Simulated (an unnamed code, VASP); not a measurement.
**Se (Selenium): VASP beside the unnamed code**

One calculation is typed for both programs; each brings its own data sets. How far apart do they land? The cell is taken from a series of runs on this material, whose earlier steps may have relaxed, scaled, displaced or heated it; both programs get it as it stands.

Calculated with the unnamed code; plane waves, with VASP 6.6.1 beside it; PBE.

## Step 1: The structure

It takes space group P3_221 (No. 154, trigonal). Conventional cell: a = 4.355 Å, b = 4.355 Å, c = 4.949 Å, α = 90.00°, β = 90.00°, γ = 120.00°. Nearest to Se lie 2 Se at 2.41 Å.

## Step 2: unnamed code: zone-centre phonons, PBE

The unnamed code runs on its default PAW (the set named soft_2) files.

Second derivatives magnify differences that forces hide, and they need a tight electronic threshold.

input.yaml reads:

```yaml
crystal:
  lattice:
    - [4.3551700821, 0.0, 0.0]
    - [-2.177585041, 3.7716879289, 0.0]
    - [0.0, 0.0, 4.94945]
  atoms:
    - { symbol: Se, position: [0.2323760627, 0.0, 0.1666666667] }
    - { symbol: Se, position: [0.0, 0.2323760627, 0.8333333333] }
    - { symbol: Se, position: [0.7676239373, 0.7676239373, 0.5] }
kpoints:
  mp_grid: { grid: [9, 9, 6] }
hamiltonian:
  xc: pbe
scf:
  occupations: { method: fixed }
output:
  eigenvalues: true
phonons:
  method: dfpt
  dielectric: true
  rigid_motions: translations
```

Started as:

```console
> dft run input.yaml --threads 2 --pin off --max-ram 5120MiB --backend cpu --events-out ev --progress --plain --runs-dir out
```

Numbers of over 12 decimals in the logs are rounded to 6 here.

Output:

```text
Engine: dft, x86_64-unknown-linux-gnu
Pseudopotentials: kind: paw
Pseudopotential: Se, paw, valence charge 16, recommended cutoff 420 eV (normal), Se.paw
Functional definition: PBE
  parameter kappa = 0.804
  parameter beta = 0.066725
  exchange = pbe_x(kappa = kappa, mu = beta*pi^2/3)
  correlation = pbe_c(beta = beta)
Crystal: 3 atoms, lattice volume = 81.301 Å³
Basis set: ecut = 420 eV, 1583 PW (Γ), exchange–correlation on 60×60×72 points (8 copies of the dense FFT grid, shifted against one another)
Bands: 29, of which v1, the nominal top of the filled ones, is band 24 counted from 1 (23 counted from 0)
Symmetry: 6 space group operations
k-points: 244 of 486 (irreducible under 1 space group operation, time reversal used)
Non-local potential: Se, projectors of the file, l = 0: 2, l = 1: 2, l = 2: 3, l = 3: 1
PAW form: soft (Blöchl's): semilocal exchange-correlation on the pseudo side does not see the compensation charge
PAW one-centre angular grid: Se, 590 points (default); XC on 64 Gauss nodes
Initial density: superposition of atomic densities (neutral atoms: chi_scale 0, normalization atom), corrected by the library's trained network
Initial wavefunctions: pseudopotential atomic-orbital guess
Functional: x = pbe(κ = 0.804, μ = 0.219515), c = pbe(β = 0.066725)
SCF iter   1: F=—  HF=-16407.211124 eV  |F-HF|=—  |Δ(HF+E_count)|=         —  Δρ=1.35e-3  dr2=1.11e-3  ethr=1.77e-3  ⟨swp⟩=4.8  Hψ=25685  notcnv=0  defer=630
preconditioner: auto → Resta (q_TF=auto, 2.499 Å⁻¹)  ε∞=3.9  [insulator: Δε(μ)=1.016 eV  Ē_g=10.337 eV  n_scr=20 (ndim 8)  ℏωp=17.5 eV  f_vac=0.086  ε∞_Penn≈3.9]
SCF iter   2: F=—  HF=-16407.211411 eV  |F-HF|=—  |Δ(HF+E_count)|=   2.87e-4  Δρ=8.04e-4  dr2=3.88e-4  ethr=2.31e-6  ⟨swp⟩=2.0  Hψ=15373  notcnv=0  defer=731
SCF iter   3: F=—  HF=-16407.211769 eV  |F-HF|=—  |Δ(HF+E_count)|=   3.59e-4  Δρ=2.15e-4  dr2=3.45e-5  ethr=8.08e-7  ⟨swp⟩=3.0  Hψ=13177  notcnv=0  defer=731
SCF iter   4: F=—  HF=-16407.211800 eV  |F-HF|=—  |Δ(HF+E_count)|=   3.05e-5  Δρ=7.34e-5  dr2=2.91e-6  ethr=7.20e-8  ⟨swp⟩=2.0  Hψ=12688  notcnv=0  defer=483
SCF iter   5: F=—  HF=-16407.211805 eV  |F-HF|=—  |Δ(HF+E_count)|=   4.59e-6  Δρ=2.03e-5  dr2=4.41e-7  ethr=6.07e-9  ⟨swp⟩=2.0  Hψ=12688  notcnv=0  defer=244
SCF iter   6: F=—  HF=-16407.211804 eV  |F-HF|=—  |Δ(HF+E_count)|=   2.05e-7  Δρ=6.13e-6  dr2=3.64e-8  ethr=9.19e-10  ⟨swp⟩=2.0  Hψ=12688  notcnv=0  defer=244
SCF iter   7: F=—  HF=-16407.211804 eV  |F-HF|=—  |Δ(HF+E_count)|=   4.62e-9  Δρ=1.73e-6  dr2=2.45e-9  ethr=7.58e-11  ⟨swp⟩=2.0  Hψ=12688  notcnv=0  defer=244
SCF iter   8: F=-16407.211804 eV  HF=-16407.211804 eV  |F-HF|=4.73e-11  |Δ(HF+E_count)|=  4.91e-10  Δρ=2.17e-7  dr2=4.03e-11  ethr=1.00e-12  ⟨swp⟩=9.5  Hψ=49612  notcnv=0
SCF 1 converged in 8 iterations: F = -16407.211804 eV  dr2 = 4.03e-11
  greatest PAW one-centre occupation: 1.000 electrons in one spin orbital (limit 2), on the Se atom at site 2 (counted from 0), in its partial waves of l = 2
NSCF: frozen V_eff on 6 k-points
DFPT response loops at Γ: preconditioner auto → Resta (q_TF=auto, 2.499 Å⁻¹)  ε∞=7.7 (no band partly filled); β = 1.00, the filter's whole step (`scf.mixing.beta` (0.50) is not read by the response loops at its default; to damp them type it under 1.00, their step now; it binds the ground state too); Broyden in place of MSR1
── the response to a field inside a basis, on 10×10×6 k-points: an SCF that follows is theirs, and a resumed run solves both again ──
Bands: 25, of which v1, the nominal top of the filled ones, is band 24 counted from 1 (23 counted from 0)
k-points: 165 of 600 (irreducible under 2 space group operations, time reversal used)
Initial density: handed on by an earlier stage of this run
Initial wavefunctions: pseudopotential atomic-orbital guess (no wavefunctions were taken with the density)
Eigensolver: Dense (165 Hₖ)
SCF iter   1: F=—  HF=-16407.205163 eV  |F-HF|=—  |Δ(HF+E_count)|=         —  Δρ=7.14e-5  dr2=1.09e-6  ethr=1.00e-1
preconditioner: auto → Resta (q_TF=auto, 2.499 Å⁻¹)  ε∞=5.7  [insulator: Δε(μ)=1.097 eV  Ē_g=8.034 eV  n_scr=20 (ndim 8)  ℏωp=17.5 eV  f_vac=0.085  ε∞_Penn≈5.7]
SCF iter   2: F=—  HF=-16407.205167 eV  |F-HF|=—  |Δ(HF+E_count)|=   3.87e-6  Δρ=4.12e-5  dr2=4.44e-7  ethr=2.28e-9
SCF iter   3: F=-16407.205169 eV  HF=-16407.205168 eV  |F-HF|=1.70e-7  |Δ(HF+E_count)|=   1.73e-6  Δρ=1.30e-5  dr2=7.29e-8  ethr=9.25e-10
SCF 1 converged in 3 iterations: F = -16407.205169 eV  dr2 = 7.29e-8
DFPT response loops at Γ: preconditioner auto → Resta (q_TF=auto, 2.499 Å⁻¹)  ε∞=7.4 (no band partly filled); β = 1.00, the filter's whole step (`scf.mixing.beta` (0.50) is not read by the response loops at its default; to damp them type it under 1.00, their step now; it binds the ground state too); Broyden in place of MSR1
WARN: field response: ε∞ stands inside a basis, on 10×10×6 points; the force constants stand on the 9×9×6 k-mesh, whose period is 9.97 times the interband length at k = (0.3333, 0.3333, -0.5000), direct gap 1.253 eV, under 14: take them and everything formed from them as unconverged, and compare with a denser kpoints.mp_grid
SCF converged after 8 iterations
Free energy (F): -16407.211804 eV
Harris-Foulkes:  -16407.211804 eV  (|F-HF|=4.73e-11)
Internal energy: -16407.211804 eV  (E = F + TS)
E sigma→0 (E₀):  -16407.211804 eV
Fermi energy:    6.974648 eV
--- Per-component energies (eV) ---
  E_band       = -1222.209362
  E_kinetic    = 351.112152
  E_local      = -7658.300451  (includes V_loc(G=0)·N_el)
  E_nonlocal   = -1783.170795
  E_hartree    = 3753.737412
  E_xc         = -310.675234
  E_vxc        = -291.805025  (∫ρ·V_xc dr)
  E_paw        = -5736.006504  (= ΣΔE_a)
  E_vpaw       = 652.481437  (= ΣTr[D̂ρ^β])
  E_aug_tail   = -0.001787  (compensation charges beyond the density's cutoff)
  E_ewald      = -5023.906598
  E_smearing   = -0.000000  (= −TS)
  E_closure    = 0.000000  (closes the sum)
  Σ components = -16407.211804   (vs F -16407.211804, Δ=0.00e0)
--- Band table (eV; the first three rows and the last of 244) ---
  k-point 0: bands = [... 20 lower, 3.2221, 4.9768, 4.9768, 6.5098, 8.7212, 8.7212, 8.9189, 13.2597, ... 1 higher]
  k-point 1: bands = [... 20 lower, 3.4652, 4.9469, 5.2531, 6.3255, 8.4797, 8.5449, 8.6654, 13.8403, ... 1 higher]
  k-point 2: bands = [... 20 lower, 3.6194, 5.0988, 5.6531, 5.8723, 8.0902, 8.2441, 8.2887, 13.4623, ... 1 higher]
  k-point 243: bands = [... 20 lower, 3.5591, 4.2738, 5.1061, 6.1461, 8.8565, 9.4070, 10.5446, 12.8653, ... 1 higher]
--- Phonons (Γ-DFPT): 3 representative perturbations + reference, on 244 of 486 k-points (Σ response iterations 10) ---
  k mesh reduced under 1 symmetry operation, with k and −k counted as one. Each operation leaves every solved perturbation unchanged. A smaller set is not considered because the run solves the response to a homogeneous field
  ASR residual: 6.406e-5 → 0.000e0 eV/Å²; symmetrization residual: 1.109e-5 eV/Å²
  ASR residual per site (eV/Å²): 6.41e-5 6.21e-5 6.21e-5
  Γ frequencies (cm⁻¹): 0.00 0.00 0.00 105.38 135.73 135.73 216.55 217.46 217.46
  ε∞ (high-frequency dielectric tensor):
       10.471846    -0.000000     0.000000
       -0.000000    10.471846     0.000000
        0.000000     0.000000    15.259396
  ε⁰ (static dielectric tensor: ions relaxed, cell fixed):
       12.019347     0.000000     0.000000
        0.000000    12.019347     0.000000
        0.000000     0.000000    17.162579
  ε⁰ − ε∞ (ionic part):
        1.547501     0.000000     0.000000
        0.000000     1.547501    -0.000000
        0.000000    -0.000000     1.903183
  softest optical mode at Γ: 105.38 cm⁻¹; the repairs (sum rule, projections) moved no ω² at Γ by more than (0.76 cm⁻¹)²
  Born effective charges Z* (e; rows j = field, columns β = displacement):
    site 0:
         1.04854   -0.00000   -0.00000
        -0.00000   -1.04854   -0.54158
        -0.00000   -0.95880    0.00000
    site 1:
        -0.52427   -0.90806    0.46903
        -0.90806    0.52427    0.27079
         0.83034    0.47940   -0.00000
    site 2:
        -0.52427    0.90806   -0.46903
         0.90806    0.52427    0.27079
        -0.83034    0.47940   -0.00000
  Z* charge neutrality: 9.499e-3 e pre-enforcement
  solved inside a basis spanned on kpoints, on 10×10×6 k-points, its susceptibility summed on 14×14×12: ε∞ is read to err by 5.5e-2, Z* by 2.2e-2 e (field_mesh: kpoints solves on kpoints); Z* is corrected for what the basis lacks
  optical modes at Γ without the LO–TO term, one row a degenerate level:
      ω (cm⁻¹)  modes    IR ((D/Å)²/amu)
        105.38      1             0.8057
        135.73      2             2.1668
        216.55      1             0.0000
        217.46      2             0.0174
  optical modes at Γ + LO–TO along q̂ = [1.0000, 0.0000, 0.0000]:
      ω (cm⁻¹)  modes    IR ((D/Å)²/amu)
        105.38      1             0.8057
        135.73      1             1.0834
[...]
optical modes at Γ + LO–TO along q̂ = [0.0000, 1.0000, 0.0000]:
      ω (cm⁻¹)  modes    IR ((D/Å)²/amu)
[...]
145.38      1             1.0815
        216.55      1             0.0000
        217.46      1             0.0087
        217.52      1             0.0106
  optical modes at Γ + LO–TO along q̂ = [0.0000, 0.0000, 1.0000]:
      ω (cm⁻¹)  modes    IR ((D/Å)²/amu)
        111.76      1             0.8057
        135.73      2             2.1668
        216.55      1             0.0000
        217.46      2             0.0174
```

Wall time 95 s (2 threads of AMD EPYC 9R45 (Zen 5), shared host); peak memory 2.3 GiB.

In the SCF lines HF is the Harris–Foulkes energy and dr2 the Hartree energy of the density residual, in eV; the loop may stop once dr2 is under the threshold and the program's other checks hold. Hψ counts applications of the Hamiltonian.

(Continued in part 2 of 3.)

[Lines on the potential files, build, host, timing and source positions are cut from VASP's logs without a mark.]

[Logs are printed without paths, hosts, clocks, repeated set-up lines and the standing remarks that a program may print on its own settings, such as how far it seeks lower states.]

[Hosts, paths, dates, database ids (printed as entryN), source tags and the programs' standing remarks are cut or masked in the printed files.]

[VASP runs that did not converge can be left out without a line of their own.]
